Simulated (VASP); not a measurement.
# Na2H2Pd (I4/mmm) in VASP: single point with r2SCAN

Aim: the single point of Na2H2Pd with r2SCAN.

All numbers are computed with VASP 6.6.1; they aren't measurements. Logs are shortened: lines on timing, memory, paths and dates and some standing lists are left out, and cuts for length are marked.

## 1. The cell of the first run

It takes space group I4/mmm (No. 139, tetragonal). Conventional cell: a = 3.526 Å, b = 3.526 Å, c = 11.254 Å, α = 90.00°, β = 90.00°, γ = 90.00°. Na (site symmetry 4mm) has 5 H at 2.36 to 2.50 Å and 4 Pd at 2.95 Å within 3.1 Å. H (site symmetry 4mm) has 1 Pd at 1.69 Å within 2.2 Å. Within 2.2 Å of Pd (site symmetry 4/mmm) lie 2 H at 1.69 Å.

## 2. Single point, r2SCAN

Input file POSCAR:

```
Na2H2Pd
1.0
   -1.7628902620      1.7628902620      5.6268466926
    1.7628902620     -1.7628902620      5.6268466926
    1.7628902620      1.7628902620     -5.6268466926
Na H Pd
2 2 1
Direct
    0.6403491500      0.6403491500      0.0000000000
    0.3596508500      0.3596508500      0.0000000000
    0.8501434900      0.8501434900      0.0000000000
    0.1498565100      0.1498565100      0.0000000000
    0.0000000000      0.0000000000      0.0000000000
```

Input file INCAR.step1:

```
  PREC = Accurate
  ENCUT = 520
  ISMEAR = 0
  SIGMA = 0.1
  LREAL = False
  LASPH = True
  NELM = 60
  NBANDS = 21
  GGA = PE
  ALGO = Normal
  EDIFF = 1E-4
  LWAVE = True
  LCHARG = False
```

Input file INCAR.step2:

```
  PREC = Accurate
  ENCUT = 520
  EDIFF = 1E-6
  ISMEAR = 0
  SIGMA = 0.1
  LREAL = False
  LASPH = True
  NELM = 60
  ALGO = Normal
  ISIF = 2
  LWAVE = False
  LCHARG = False
  METAGGA = R2SCAN
  LMIXTAU = True
  NBANDS = 21
  ISTART = 1
```

Input file KPOINTS:

```
regular mesh
0
Gamma
  8 8 8
```

Potentials or basis: VASP PAW PBE potentials, release 64 (Na_pv, H, Pd).

Run with:

```bash
$ cat potpaw_PBE.64/Na_pv/POTCAR potpaw_PBE.64/H/POTCAR potpaw_PBE.64/Pd/POTCAR > POTCAR
$ cp INCAR.step1 INCAR
$ mpirun -np 1 vasp_std > vasp.out
$ cp INCAR.step2 INCAR
$ mpirun -np 1 vasp_std > vasp.out
```

OUTCAR:

```text
PREC = Accurate
   ENCUT = 520
   EDIFF = 1E-6
   ISMEAR = 0
   LREAL = False
   LASPH = True
   NELM = 60
   ISIF = 2
   METAGGA = R2SCAN
   ISTART = 1

 ion  position               nearest neighbor table
   1  0.640  0.640  0.000-   5 2.95   5 2.95   5 2.95   5 2.95
   2  0.360  0.360  0.000-   5 2.95   5 2.95   5 2.95   5 2.95
   3  0.850  0.850  0.000-   5 1.69
   4  0.150  0.150  0.000-   5 1.69
   5  0.000  0.000  0.000-   3 1.69   4 1.69   1 2.95   2 2.95   1 2.95   1 2.95   1 2.95   2 2.95
                             2 2.95   2 2.95

  LATTYP: Found a body centered tetragonal cell.
 ALAT       =     3.5257805240
 C/A-ratio  =     3.1918303787

  Lattice vectors:

 A1 = (  -1.7628902620,   1.7628902620,   5.6268466926)
 A2 = (   1.7628902620,  -1.7628902620,   5.6268466926)
 A3 = (   1.7628902620,   1.7628902620,  -5.6268466926)

Analysis of symmetry for initial positions (statically):
=====================================================================
 Subroutine PRICEL returns:
 Original cell was already a primitive cell.

 Routine SETGRP: Setting up the symmetry group for a
 body centered tetragonal supercell.

 Subroutine GETGRP returns: Found 16 space group operations
 (whereof 16 operations were pure point group operations)
 out of a pool of 16 trial point group operations.

The static configuration has the point symmetry D_4h.

Analysis of symmetry for dynamics (positions and initial velocities):
=====================================================================
 Subroutine PRICEL returns:
 Original cell was already a primitive cell.

 Routine SETGRP: Setting up the symmetry group for a
 body centered tetragonal supercell.

 Subroutine GETGRP returns: Found 16 space group operations
 (whereof 16 operations were pure point group operations)
 out of a pool of 16 trial point group operations.

The dynamic configuration has the point symmetry D_4h.

 Subroutine INISYM returns: Found 16 space group operations
 (whereof 16 operations are pure point group operations),
 and found     1 'primitive' translations

----------------------------------------------------------------------------------------

                                     Primitive cell

  volume of cell :      69.9481

  direct lattice vectors                    reciprocal lattice vectors
    -1.762890262  1.762890262  5.626846693     0.000000000  0.283625141  0.088859716
     1.762890262 -1.762890262  5.626846693     0.283625141  0.000000000  0.088859716
     1.762890262  1.762890262 -5.626846693     0.283625141  0.283625141  0.000000000

  length of vectors
     6.154426688  6.154426688  6.154426688     0.297219229  0.297219229  0.401106522

  position of ions in fractional coordinates (direct lattice)
     0.640349150  0.640349150  0.000000000
     0.359650850  0.359650850  0.000000000
     0.850143490  0.850143490  0.000000000
     0.149856510  0.149856510  0.000000000
     0.000000000  0.000000000  0.000000000

  ion indices of the primitive-cell ions
   primitive index   ion index
                 1           1
                 2           2
                 3           3
                 4           4
                 5           5

----------------------------------------------------------------------------------------

 KPOINTS: regular mesh

Automatic generation of k-mesh.
 Grid dimensions read from file:
 generate k-points for:    8    8    8

 Generating k-lattice:

  Cartesian coordinates                     Fractional coordinates (reciprocal lattice)
     0.000000000  0.035453143  0.011107465     0.125000000  0.000000000 -0.000000000
     0.035453143  0.000000000  0.011107465     0.000000000  0.125000000 -0.000000000
     0.035453143  0.035453143  0.000000000     0.000000000  0.000000000  0.125000000

  Length of vectors
     0.037152404  0.037152404  0.050138315

  Shift w.r.t. Gamma in fractional coordinates (k-lattice)
     0.000000000  0.000000000  0.000000000

 Subroutine IBZKPT returns following result:
 ===========================================

 Found     59 irreducible k-points:

 Following reciprocal coordinates:
            Coordinates               Weight
  0.000000  0.000000  0.000000      1.000000
  0.125000 -0.000000  0.000000      8.000000
  0.250000 -0.000000  0.000000      8.000000
  0.375000 -0.000000  0.000000      8.000000
  0.500000 -0.000000  0.000000      4.000000
  0.125000  0.125000  0.000000      8.000000
[... 16 lines left out ...]
  0.250000  0.125000  0.125000     16.000000
  0.375000  0.125000  0.125000      8.000000
 [... further k-points ...]
   k-points           NKPTS =     59   k-points in BZ     NKDIM =     59   number of bands    NBANDS=     21
   number of dos      NEDOS =    301   number of ions     NIONS =      5
   total plane-waves  NPLWV = 110592
   dimension x,y,z NGX =    48 NGY =   48 NGZ =   48
   dimension x,y,z NGXF=    96 NGYF=   96 NGZF=   96
   ions per type =               2   2   1
   NGX,Y,Z   is equivalent  to a cutoff of  12.97, 12.97, 12.97 a.u.
   NGXF,Y,Z  is equivalent  to a cutoff of  25.93, 25.93, 25.93 a.u.
 SYSTEM =  unknown system
   PREC   = accura    normal or accurate (medium, high low for compatibility)
   ISTART =      1    job   : 0-new  1-cont  2-samecut
   ICHARG =      0    charge: 1-file 2-atom 10-const
   ISPIN  =      1    spin polarized calculation?
   LNONCOLLINEAR =      F non collinear calculations
   LSORBIT =      F    spin-orbit coupling
   LASPH  =      T    aspherical Exc in radial PAW
   ENCUT  =  520.0 eV  38.22 Ry    6.18 a.u.  11.44 11.44 11.44*2*pi/ulx,y,z
   NELM   =     60;   NELMIN=  2; NELMDL=  0     # of ELM steps
   EDIFF  = 0.1E-05   stopping-criterion for ELM
   LREAL  =      F    real-space projection
   EDIFFG = 0.1E-04   stopping-criterion for IOM
   NSW    =      0    number of steps for IOM
   IBRION =     -1    ionic relax: 0-MD 1-quasi-New 2-CG
   NFREE  =      0    steps in history (QN), initial steepest desc. (CG)
   ISIF   =      2    stress and relaxation
   ISYM   =      2    0-nonsym 1-usesym 2-fastsym
   POTIM  = 0.5000    time-step for ionic-motion
   TEBEG  =    0.0;   TEEND  =   0.0 temperature during run
   PSTRESS=    0.0 pullay stress
   NELECT =      26.0000    total number of electrons
   NUPDOWN=      -1.0000    fix difference up-down
   EMIN   =  10.00;   EMAX   =-10.00  energy-range for DOS
   EFERMI =   0.00;   METHOD = LEGACY
   ISMEAR =     0;   SIGMA  =   0.10  broadening in eV -4-tet -1-fermi 0-gaus
   EFERMI_NEDOS =   21; number of points for ismear=-14 and -15
   IALGO  =     38    algorithm
   IMIX   =      4    mixing-type and parameters
     AMIX     =   0.40;   BMIX     =  1.00
     AMIX_MAG =   1.60;   BMIX_MAG =  1.00
  volume/ion in A,a.u.               =      13.99        94.41
  Fermi-wavevector in a.u.,A,eV,Ry     =   1.177084  2.224366 18.851231  1.385526
  Thomas-Fermi vector in A             =   2.313437
   LORBIT       =      0    0 simple, 1 ext, 2 COOP (PROOUT), +10 PAW based schemes
   METAGGA = R2SCAN    functional components
   LHFCALC =     F    Hartree Fock is set to
   AEXX    =    0.0000 exact exchange contribution
   IVDW    =     0    specifies the selected vdW correction
   LEPSILON=     F    determine dielectric tensor
   LRPA    =     F    only Hartree local field effects (RPA)
 non-spin polarized calculation
 Gauss-broadening in eV      SIGMA  =   0.10
  energy-cutoff  :      520.00
  volume of cell :       69.95
 maximum number of plane-waves:      1905
 NGX is ok and might be reduce to    48
   NGX = 23   NGY = 23   NGZ = 23

 number of electron      25.9999993 magnetization

 Free energy of the ion-electron system (eV)
  ---------------------------------------------------
  ext. energy  EPLUGINS =         0.00000000
  ---------------------------------------------------
  free energy    TOTEN  =       -38.61626276 eV

  energy without entropy =      -38.61449048  energy(sigma->0) =      -38.61537662

 E-fermi :   2.9133     XC(G=0):  -9.5117

 val. band max:        2.9131558769   @ k =  -0.1250   0.3750   0.1250
 cond. band min:       2.9319077570   @ k =   0.5000  -0.0000   0.0000
 fundamental gap:      0.0187518801
 Fermi energy:         2.9132751630

 k-point     1 :       0.0000    0.0000    0.0000
  band No.  band energies     occupation
      1     -22.3835      2.00000
      2     -22.3049      2.00000
      3     -22.2970      2.00000
      4     -22.2970      2.00000
      5     -22.2889      2.00000
      6     -22.2889      2.00000
[... 13 lines left out ...]
     20      12.4675      0.00000
     21      12.4675      0.00000

 k-point     2 :       0.1250   -0.0000    0.0000
  band No.  band energies     occupation
      1     -22.3812      2.00000
      2     -22.3100      2.00000
      3     -22.2983      2.00000
      4     -22.2962      2.00000
      5     -22.2945      2.00000
      6     -22.2887      2.00000
[... 13 lines left out ...]
     20      12.6948      0.00000
     21      14.2526      0.00000

 k-point     3 :       0.2500   -0.0000    0.0000
  band No.  band energies     occupation
      1     -22.3755      2.00000
      2     -22.3230      2.00000
      3     -22.3071      2.00000
      4     -22.3019      2.00000
      5     -22.2944      2.00000
      6     -22.2881      2.00000
[... 13 lines left out ...]
     20      13.3746      0.00000
     21      13.8432      0.00000

 k-point     4 :       0.3750   -0.0000    0.0000
  band No.  band energies     occupation
      1     -22.3701      2.00000
      2     -22.3370      2.00000
      3     -22.3174      2.00000
      4     -22.3064      2.00000
      5     -22.2928      2.00000
      6     -22.2873      2.00000
[... 13 lines left out ...]
     20      13.6786      0.00000
     21      14.2947      0.00000

 k-point     5 :       0.5000   -0.0000    0.0000
  band No.  band energies     occupation
      1     -22.3680      2.00000
      2     -22.3431      2.00000
      3     -22.3207      2.00000
      4     -22.3088      2.00000
      5     -22.2922      2.00000
      6     -22.2868      2.00000
[... 13 lines left out ...]
     20      13.7586      0.00000
     21      14.0374      0.00000

 k-point     6 :       0.1250    0.1250    0.0000
  band No.  band energies     occupation
      1     -22.3778      2.00000
      2     -22.3133      2.00000
      3     -22.3028      2.00000
      4     -22.2967      2.00000
      5     -22.2949      2.00000
      6     -22.2920      2.00000
[... 13 lines left out ...]
     20      13.7829      0.00000
     21      14.7986      0.00000

 k-point     7 :       0.2500    0.1250    0.0000
  band No.  band energies     occupation
      1     -22.3718      2.00000
      2     -22.3241      2.00000
      3     -22.3076      2.00000
      4     -22.3050      2.00000
      5     -22.2975      2.00000
      6     -22.2919      2.00000
[... 13 lines left out ...]
     20      13.6949      0.00000
     21      15.0475      0.00000
[... 291 lines left out ...]
      1     -22.3645      2.00000
      2     -22.3286      2.00000
      3     -22.3257      2.00000
      4     -22.3191      2.00000
      5     -22.3121      2.00000
      6     -22.3035      2.00000
[... 13 lines left out ...]
     20      13.1095      0.00000
     21      13.5255      0.00000

 k-point    21 :       0.5000    0.5000    0.0000
  band No.  band energies     occupation
      1     -22.3597      2.00000
      2     -22.3357      2.00000
      3     -22.3307      2.00000
      4     -22.3161      2.00000
      5     -22.3146      2.00000
      6     -22.3112      2.00000
[... 13 lines left out ...]
     20      11.2591      0.00000
     21      11.3519      0.00000

 k-point    22 :       0.1250    0.1250    0.1250
  band No.  band energies     occupation
      1     -22.3710      2.00000
      2     -22.3212      2.00000
      3     -22.3147      2.00000
      4     -22.3104      2.00000
      5     -22.3017      2.00000
      6     -22.2981      2.00000
[... 13 lines left out ...]
     20      14.6821      0.00000
     21      15.1592      0.00000

 k-point    23 :       0.2500    0.1250    0.1250
  band No.  band energies     occupation
      1     -22.3661      2.00000
      2     -22.3315      2.00000
      3     -22.3204      2.00000
      4     -22.3129      2.00000
      5     -22.3041      2.00000
      6     -22.3011      2.00000
[... 13 lines left out ...]
     20      12.8767      0.00000
     21      14.1337      0.00000

 k-point    24 :       0.3750    0.1250    0.1250
  band No.  band energies     occupation
      1     -22.3640      2.00000
      2     -22.3369      2.00000
      3     -22.3238      2.00000
      4     -22.3117      2.00000
      5     -22.3060      2.00000
      6     -22.3016      2.00000
[... 13 lines left out ...]
     20      11.9026      0.00000
     21      13.0536      0.00000

 [... further k-points ...]
[... 5 lines left out ...]
  --------------------------------------------------------------------------------------
  -------------------------------------------------------------------------------------
  Total        0.0872802      0.0872802     -0.0518887      0.0000000      0.0000000      0.0000000
  in kB        1.9991739      1.9991739     -1.1885236      0.0000000      0.0000000      0.0000000
  external PRESSURE =       0.9366081 kB  Pullay stress =       0.0000000 kB

 VOLUME and BASIS-vectors are now :
 -----------------------------------------------------------------------------
  energy-cutoff  :      520.00
  volume of cell :       69.95
      direct lattice vectors                 reciprocal lattice vectors
    -1.762890262  1.762890262  5.626846693     0.000000000  0.283625141  0.088859716
     1.762890262 -1.762890262  5.626846693     0.283625141  0.000000000  0.088859716
     1.762890262  1.762890262 -5.626846693     0.283625141  0.283625141  0.000000000

 POSITION                                       TOTAL-FORCE (eV/Angst)
 -----------------------------------------------------------------------------------
      0.00000      0.00000      7.20629         0.000000      0.000000     -0.020428
      0.00000      0.00000      4.04740         0.000000      0.000000      0.020428
      0.00000      0.00000      9.56725        -0.000000     -0.000000     -0.004392
      0.00000      0.00000      1.68644        -0.000000     -0.000000      0.004392
      0.00000      0.00000      0.00000        -0.000000     -0.000000     -0.000000
 -----------------------------------------------------------------------------------
    total drift:                                0.000000      0.000000     -0.000000

  FREE ENERGIE OF THE ION-ELECTRON SYSTEM (eV)
  ---------------------------------------------------
  free  energy   TOTEN  =       -38.6162627580 eV

  energy  without entropy=      -38.6144904756  energy(sigma->0) =      -38.61537662
```

It took 7.8 min on 1 thread of Intel Xeon Platinum 8375C at 2.90GHz (Ice Lake), shared host; peak memory 0.41 GiB.

Results:

| Property | Result |
| --- | --- |
| Free energy | -38.6163 eV |
| Pressure | 0.1 GPa |
| Largest force | 0.020 eV/Å |
| Band gap on the k mesh | zero (band 13 reaches 3.10 eV, above the bottom of band 14 at 2.90 eV) |

Forces in eV/Å, atoms in the order of the input:
```
Na   0.000  0.000 -0.020
Na   0.000  0.000  0.020
H    0.000  0.000 -0.004
H    0.000  0.000  0.004
Pd   0.000  0.000  0.000
```

Levels at points of the mesh, in eV from the Fermi level:
```tsv
k point	band 10	band 11	band 12	band 13	band 14	band 15	band 16	band 17
(0.00, 0.00, 0.00)	-2.82	-2.29	-2.29	-1.77	1.15	7.46	8.19	8.19
(0.50, 0.00, 0.00)	-2.89	-2.26	-2.16	-0.74	0.02	2.85	5.32	6.68
(0.50, 0.50, 0.00)	-2.84	-2.78	-1.32	0.18	1.57	2.28	4.08	5.87
(0.50, 0.50, 0.50)	-2.83	-2.28	-2.28	-1.77	4.51	5.36	7.44	7.44
```

Caveat: the PAW data sets were made with another functional, which shifts forces and pressure a little.
